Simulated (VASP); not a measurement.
# MnZn3S4 (P3m1) in VASP: single point with PBEsol+U

Aim: the single point of MnZn3S4 with PBEsol+U.

Everything below comes from runs of VASP 6.6.1. Logs are shortened: lines on timing, memory, paths and dates and some standing lists are left out, and cuts for length are marked.

## 1. The cell of the first run

Symmetry: P3m1, No. 156, trigonal system. Conventional cell: a = 3.881 Å, b = 3.881 Å, c = 12.733 Å, α = 90.00°, β = 90.00°, γ = 120.00°. Mn (site symmetry 3m) has 4 S at 2.41 Å within 3.2 Å. Within 3.1 Å of Zn (site symmetry 3m) lie 4 S at 2.37 Å. Zn (site symmetry 3m) has 4 S at 2.37 Å within 3.1 Å. Within 3.1 Å of Zn (site symmetry 3m) lie 4 S at 2.36 to 2.37 Å. Within 3.1 Å of S (site symmetry 3m) lie 3 Zn at 2.37 Å and 1 Mn at 2.41 Å. S (site symmetry 3m) has 4 Zn at 2.37 Å within 3.1 Å. Within 3.1 Å of S (site symmetry 3m) lie 1 Zn at 2.36 Å and 3 Mn at 2.41 Å. Within 3.1 Å of S (site symmetry 3m) lie 4 Zn at 2.37 Å.

## 2. Single point, PBEsol+U, collinear spin, antiferromagnetic start

Input file INCAR:

```
SYSTEM = MnZn3S4
PREC = Accurate
ENCUT = 520
EDIFF = 1E-7
ISMEAR = -1
SIGMA = 0.05
LREAL = Auto
LASPH = .TRUE.
NELM = 150
ALGO = Normal
ISIF = 2
LWAVE = .FALSE.
LCHARG = .FALSE.
ISPIN = 2
MAGMOM = 4.76 -4.76 0 0 0 0 0 0 0 0 0 0 0 0 0 0
LORBIT = 11
LMAXMIX = 4
LDAU = .TRUE.
LDAUTYPE = 2
LDAUL = 2 -1 -1
LDAUU = 6 0 0
LDAUJ = 0 0 0
LDAUPRINT = 1
GGA = PS
NBANDS = 91
KPAR = 4
```

Input file KPOINTS:

```
Automatic mesh
0
G
  8 4 2
  0 0 0
```

Input file POSCAR:

```
MnZn3S4
1.0
    3.8806334572      0.0000000000      0.0000000000
   -3.8806334572      6.7214543134      0.0000000000
    0.0000000000      0.0000000000     12.7325410000
Mn Zn S
2 6 8
Direct
    0.0000000000      0.0000000000      0.2480050000
    0.0000000000      0.5000000000      0.2480050000
    0.0000000000      0.0000000000      0.7494780000
    0.0000000000      0.5000000000      0.7494780000
    0.3333333300      0.3333333350      0.9970440000
    0.3333333300      0.8333333350      0.9970440000
    0.3333333300      0.3333333350      0.5024850000
    0.3333333300      0.8333333350      0.5024850000
    0.0000000000      0.0000000000      0.0588070000
    0.0000000000      0.5000000000      0.0588070000
    0.0000000000      0.0000000000      0.5635540000
    0.0000000000      0.5000000000      0.5635540000
    0.3333333300      0.3333333350      0.3173960000
    0.3333333300      0.8333333350      0.3173960000
    0.3333333300      0.3333333350      0.8112330000
    0.3333333300      0.8333333350      0.8112330000
```

Potentials or basis: VASP PAW PBE potentials, release 64 (Mn_pv, Zn, S).

On the command line:

```sh
$ cat potpaw_PBE.64/Mn_pv/POTCAR potpaw_PBE.64/Zn/POTCAR potpaw_PBE.64/S/POTCAR > POTCAR
$ mpirun -np 4 vasp_std > vasp.out
```

OUTCAR:

```text
SYSTEM = MnZn3S4
   PREC = Accurate
   ENCUT = 520
   EDIFF = 1E-7
   ISMEAR = -1
   LREAL = Auto
   LASPH = .TRUE.
   NELM = 150
   ISIF = 2
   ISPIN = 2
   LORBIT = 11
   GGA = PS

 ion  position               nearest neighbor table
   1  0.000  0.000  0.248-  14 2.41  13 2.41  14 2.41   9 2.41
   2  0.000  0.500  0.248-  13 2.41  14 2.41  13 2.41  10 2.41
   3  0.000  0.000  0.749-  11 2.37  16 2.37  15 2.37  16 2.37
   4  0.000  0.500  0.749-  12 2.37  15 2.37  16 2.37  15 2.37
   5  0.333  0.333  0.997-  15 2.37  10 2.37   9 2.37  10 2.37
   6  0.333  0.833  0.997-  16 2.37   9 2.37  10 2.37   9 2.37
[... 8 lines left out ...]
  15  0.333  0.333  0.811-   5 2.37   4 2.37   3 2.37   4 2.37
  16  0.333  0.833  0.811-   6 2.37   3 2.37   4 2.37   3 2.37

  LATTYP: Found a simple orthorhombic cell.
 ALAT       =     3.8806334572
 B/A-ratio  =     1.7320508076
 C/A-ratio  =     3.2810470611

  Lattice vectors:

 A1 = (   3.8806334572,   0.0000000000,   0.0000000000)
 A2 = (   0.0000000000,   6.7214543134,   0.0000000000)
 A3 = (   0.0000000000,   0.0000000000,  12.7325410000)

Analysis of symmetry for initial positions (statically):
=====================================================================
 Subroutine PRICEL returns following result:

  LATTYP: Found a hexagonal cell.
 ALAT       =     3.8806334572
 C/A-ratio  =     3.2810470611
[... 12 lines left out ...]
 Subroutine GETGRP returns: Found  2 space group operations
 (whereof  2 operations were pure point group operations)
 out of a pool of  8 trial point group operations.

The static configuration has the point symmetry C_1h.

Analysis of symmetry for dynamics (positions and initial velocities):
=====================================================================
 Subroutine PRICEL returns following result:

  LATTYP: Found a hexagonal cell.
 ALAT       =     3.8806334572
 C/A-ratio  =     3.2810470611
[... 12 lines left out ...]
 Subroutine GETGRP returns: Found  2 space group operations
 (whereof  2 operations were pure point group operations)
 out of a pool of  8 trial point group operations.

The dynamic configuration has the point symmetry C_1h.

Analysis of structural, dynamic, and magnetic symmetry:
=====================================================================
 Subroutine PRICEL returns following result:

  LATTYP: Found a hexagonal cell.
 ALAT       =     3.8806334572
 C/A-ratio  =     3.2810470611
[... 12 lines left out ...]
 Subroutine GETGRP returns: Found  2 space group operations
 (whereof  2 operations were pure point group operations)
 out of a pool of  8 trial point group operations.

The overall configuration has the point symmetry C_1h.

 Subroutine INISYM returns: Found  2 space group operations
 (whereof  2 operations are pure point group operations),
 and found     2 'primitive' translations

----------------------------------------------------------------------------------------

                                     Primitive cell

  volume of cell :     166.0546

  direct lattice vectors                    reciprocal lattice vectors
     3.880633457  0.000000000  0.000000000     0.257689888  0.148777326  0.000000000
    -1.940316729  3.360727157  0.000000000     0.000000000  0.297554652  0.000000000
     0.000000000  0.000000000 12.732541000     0.000000000  0.000000000  0.078538919

  length of vectors
     3.880633457  3.880633457 12.732541000     0.297554652  0.297554652  0.078538919

  position of ions in fractional coordinates (direct lattice)
     0.000000000  0.000000000  0.248005000
     0.000000000  0.000000000  0.749478000
     0.333333330  0.666666670  0.997044000
     0.333333330  0.666666670  0.502485000
[... 156 lines left out ...]
  o =  0.9373  v = -0.0000  0.9565  0.0174 -0.0000  0.2911  0.0000  0.0000  0.0000  0.0000  0.0000      0.0000  0.0000  0.0000  0.0000  0.0000  0.0000  0.0000  0.0000  0.0000  0.0000
  o =  0.9373  v =  0.4809  0.0000  0.0000  0.8768  0.0000  0.0000  0.0000  0.0000  0.0000  0.0000      0.0000  0.0000  0.0000  0.0000  0.0000  0.0000  0.0000  0.0000  0.0000  0.0000
  o =  0.9417  v = -0.0000 -0.2913  0.0105 -0.0000  0.9566  0.0000  0.0000  0.0000  0.0000  0.0000      0.0000  0.0000  0.0000  0.0000  0.0000  0.0000  0.0000  0.0000  0.0000  0.0000
  o =  0.9441  v =  0.8768 -0.0000 -0.0000 -0.4809  0.0000  0.0000  0.0000  0.0000  0.0000  0.0000      0.0000  0.0000  0.0000  0.0000  0.0000  0.0000  0.0000  0.0000  0.0000  0.0000
  o =  0.9446  v = -0.0000  0.0136 -0.9998  0.0000  0.0151  0.0000  0.0000  0.0000  0.0000  0.0000      0.0000  0.0000  0.0000  0.0000  0.0000  0.0000  0.0000  0.0000  0.0000  0.0000

atom =   2  type =  1  l = 2

 onsite density matrix

spin component  1

  0.0425  0.0000 -0.0000 -0.0190 -0.0000
  0.0000  0.0329  0.0003 -0.0000 -0.0217
 -0.0000  0.0003  0.0520  0.0000  0.0001
 -0.0190 -0.0000  0.0000  0.0314  0.0000
 -0.0000 -0.0217  0.0001  0.0000  0.0441

spin component  2

  0.9425  0.0000  0.0000 -0.0029 -0.0000
  0.0000  0.9377 -0.0001  0.0000 -0.0012
  0.0000 -0.0001  0.9446 -0.0000 -0.0001
 -0.0029  0.0000 -0.0000  0.9389  0.0000
 -0.0000 -0.0012 -0.0001  0.0000  0.9413

 occupancies and eigenvectors

  o =  0.0161  v =  0.0000 -0.7907  0.0082  0.0000 -0.6121  0.0000  0.0000  0.0000  0.0000  0.0000      0.0000  0.0000  0.0000  0.0000  0.0000  0.0000  0.0000  0.0000  0.0000  0.0000
  o =  0.0171  v = -0.5997  0.0000 -0.0000 -0.8002 -0.0000  0.0000  0.0000  0.0000  0.0000  0.0000      0.0000  0.0000  0.0000  0.0000  0.0000  0.0000  0.0000  0.0000  0.0000  0.0000
  o =  0.0520  v =  0.0000  0.0027  0.9999 -0.0000  0.0099  0.0000  0.0000  0.0000  0.0000  0.0000      0.0000  0.0000  0.0000  0.0000  0.0000  0.0000  0.0000  0.0000  0.0000  0.0000
  o =  0.0567  v = -0.8002  0.0000  0.0000  0.5997  0.0000  0.0000  0.0000  0.0000  0.0000  0.0000      0.0000  0.0000  0.0000  0.0000  0.0000  0.0000  0.0000  0.0000  0.0000  0.0000
  o =  0.0608  v =  0.0000  0.6122  0.0061  0.0000 -0.7907  0.0000  0.0000  0.0000  0.0000  0.0000      0.0000  0.0000  0.0000  0.0000  0.0000  0.0000  0.0000  0.0000  0.0000  0.0000
  o =  0.9373  v =  0.0000  0.0000  0.0000  0.0000  0.0000 -0.0000  0.9565  0.0174 -0.0000  0.2911      0.0000  0.0000  0.0000  0.0000  0.0000  0.0000  0.0000  0.0000  0.0000  0.0000
  o =  0.9373  v =  0.0000  0.0000  0.0000  0.0000  0.0000  0.4809  0.0000  0.0000  0.8768  0.0000      0.0000  0.0000  0.0000  0.0000  0.0000  0.0000  0.0000  0.0000  0.0000  0.0000
  o =  0.9417  v =  0.0000  0.0000  0.0000  0.0000  0.0000 -0.0000 -0.2913  0.0105 -0.0000  0.9566      0.0000  0.0000  0.0000  0.0000  0.0000  0.0000  0.0000  0.0000  0.0000  0.0000
  o =  0.9441  v =  0.0000  0.0000  0.0000  0.0000  0.0000  0.8768 -0.0000 -0.0000 -0.4809  0.0000      0.0000  0.0000  0.0000  0.0000  0.0000  0.0000  0.0000  0.0000  0.0000  0.0000
  o =  0.9446  v =  0.0000  0.0000  0.0000  0.0000  0.0000 -0.0000  0.0136 -0.9998  0.0000  0.0151      0.0000  0.0000  0.0000  0.0000  0.0000  0.0000  0.0000  0.0000  0.0000  0.0000

 number of electron     145.9999970 magnetization       0.0000000

 Free energy of the ion-electron system (eV)
  ---------------------------------------------------
  ext. energy  EPLUGINS =         0.00000000
  ---------------------------------------------------
  free energy    TOTEN  =       -71.53965235 eV

  energy without entropy =      -71.53965235  energy(sigma->0) =      -71.53965235

 E-fermi :   3.1601     XC(G=0):  -9.6403

 val. band max:        2.1673831387   @ k =   0.0000   0.0000   0.0000
 cond. band min:       4.0870941303   @ k =   0.0000   0.0000   0.0000
 fundamental gap:      1.9197109916
 Fermi energy:         3.1601147184

 spin component 1

 k-point     1 :       0.0000    0.0000    0.0000
  band No.  band energies     occupation
      1     -47.3343      1.00000
      2     -47.3322      1.00000
      3     -47.3294      1.00000
      4     -42.5271      1.00000
      5     -42.5231      1.00000
      6     -42.5200      1.00000
[... 4217 lines left out ...]
     84       7.3634      0.00000
     85       7.5997      0.00000

 [... further k-points ...]

 [bands above 85 left out]

------------------------ aborting loop because EDIFF is reached ----------------------------------------

  FORCE on cell =-STRESS in cart. coord.  units (eV):
  Direction    XX          YY          ZZ          XY          YZ          ZX
  --------------------------------------------------------------------------------------
  -------------------------------------------------------------------------------------
  Total       -4.3638278     -4.8140282     -3.4500214      0.0000000     -0.0926935      0.0000000
  in kB      -21.0521873    -23.2240659    -16.6437590      0.0000000     -0.4471765      0.0000000
  external PRESSURE =     -20.3066707 kB  Pullay stress =       0.0000000 kB

 VOLUME and BASIS-vectors are now :
 -----------------------------------------------------------------------------
  energy-cutoff  :      520.00
  volume of cell :      332.11
      direct lattice vectors                 reciprocal lattice vectors
     3.880633457  0.000000000  0.000000000     0.257689888  0.148777326  0.000000000
    -3.880633457  6.721454313  0.000000000     0.000000000  0.148777326  0.000000000
     0.000000000  0.000000000 12.732541000     0.000000000  0.000000000  0.078538919

 POSITION                                       TOTAL-FORCE (eV/Angst)
 -----------------------------------------------------------------------------------
      0.00000      0.00000      3.15773         0.000000      0.041262      0.213402
     -1.94032      3.36073      3.15773         0.000000      0.041262      0.213402
      0.00000      0.00000      9.54276         0.000000     -0.000193      0.017429
     -1.94032      3.36073      9.54276         0.000000     -0.000193      0.017429
     -0.00000      2.24048     12.69490         0.000000      0.000189     -0.074935
     -1.94032      5.60121     12.69490         0.000000      0.000189     -0.074935
[... 8 lines left out ...]
     -0.00000      2.24048     10.32906         0.000000      0.000648     -0.024158
     -1.94032      5.60121     10.32906         0.000000      0.000648     -0.024158
 -----------------------------------------------------------------------------------
    total drift:                                0.000052     -0.000012     -0.004508

  FREE ENERGIE OF THE ION-ELECTRON SYSTEM (eV)
  ---------------------------------------------------
  free  energy   TOTEN  =       -71.5396523531 eV

  energy  without entropy=      -71.5396523526  energy(sigma->0) =      -71.53965235

 total charge

# of ion       s       p       d       tot
------------------------------------------
    1        0.274   6.232   4.889  11.395
    2        0.274   6.232   4.889  11.395
    3        0.513   0.447   9.795  10.754
    4        0.513   0.447   9.795  10.754
    5        0.513   0.445   9.795  10.753
    6        0.513   0.445   9.795  10.753
[... 8 lines left out ...]
   15        1.311   2.391   0.000   3.702
   16        1.311   2.391   0.000   3.702
--------------------------------------------------
tot         14.100  34.461  68.549 117.110

 magnetization (x)

# of ion       s       p       d       tot
------------------------------------------
    1        0.035   0.050   4.492   4.576
    2       -0.035  -0.050  -4.492  -4.576
    3       -0.000  -0.000  -0.000  -0.001
    4        0.000   0.000   0.000   0.001
    5       -0.001  -0.002  -0.001  -0.003
    6        0.001   0.002   0.001   0.003
[... 8 lines left out ...]
   15       -0.000  -0.001   0.000  -0.001
   16        0.000   0.001   0.000   0.001
--------------------------------------------------
tot          0.000   0.000   0.000   0.000
```

Run time: 12 min. Hardware: 4 MPI ranks of AMD EPYC 9R45 (Zen 5), shared host; peak memory 1.2 GiB.

What came out:

```
Free energy                                           : -71.5397 eV
Pressure                                              : -2.0 GPa
Largest force                                         : 0.583 eV/Å
Band gap on the k mesh                                : 1.92 eV
Net moment                                            : 0.00 μB per cell
Site moments                                          : Mn +4.58, -4.58; Zn -0.00, +0.00 (each value once); S -0.01, +0.01, -0.00, +0.00 (each value once) μB
Valence electrons inside the program's atomic spheres : Mn 11.39; Zn 10.75, 10.76 (each value once); S 3.72, 3.70, 3.77 (each value once)
```

Forces in eV/Å, atoms in the order of the input:
```
Mn   0.000  0.041  0.213
Mn   0.000  0.041  0.213
Zn   0.000  0.000  0.017
Zn   0.000  0.000  0.017
Zn   0.000  0.000 -0.075
Zn   0.000  0.000 -0.075
Zn   0.000  0.000  0.012
Zn   0.000  0.000  0.012
S    0.000  0.001 -0.583
S    0.000  0.001 -0.583
S    0.000  0.000  0.029
S    0.000  0.000  0.029
S    0.000 -0.043  0.410
S    0.000 -0.043  0.410
S    0.000  0.001 -0.024
S    0.000  0.001 -0.024
```

Stress tensor (GPa, compression positive):
```
-2.11  0.00  0.00
 0.00 -2.32 -0.04
 0.00 -0.04 -1.66
```

Eigenvalues of the final occupation matrices:
| site | spin | trace | eigenvalues |
| --- | --- | --- | --- |
| site 1 d | 1 | 4.71 | 0.94 0.94 0.94 0.94 0.94 |
| site 1 d | 2 | 0.20 | 0.02 0.02 0.05 0.06 0.06 |
| site 2 d | 1 | 0.20 | 0.02 0.02 0.05 0.06 0.06 |
| site 2 d | 2 | 4.71 | 0.94 0.94 0.94 0.94 0.94 |

Caveat: the antiferromagnetic order is the one typed at the start, and another may lie lower; the PAW data sets were made with another functional, which shifts forces and pressure a little. The state reached can hang on the start; a lower one may exist.
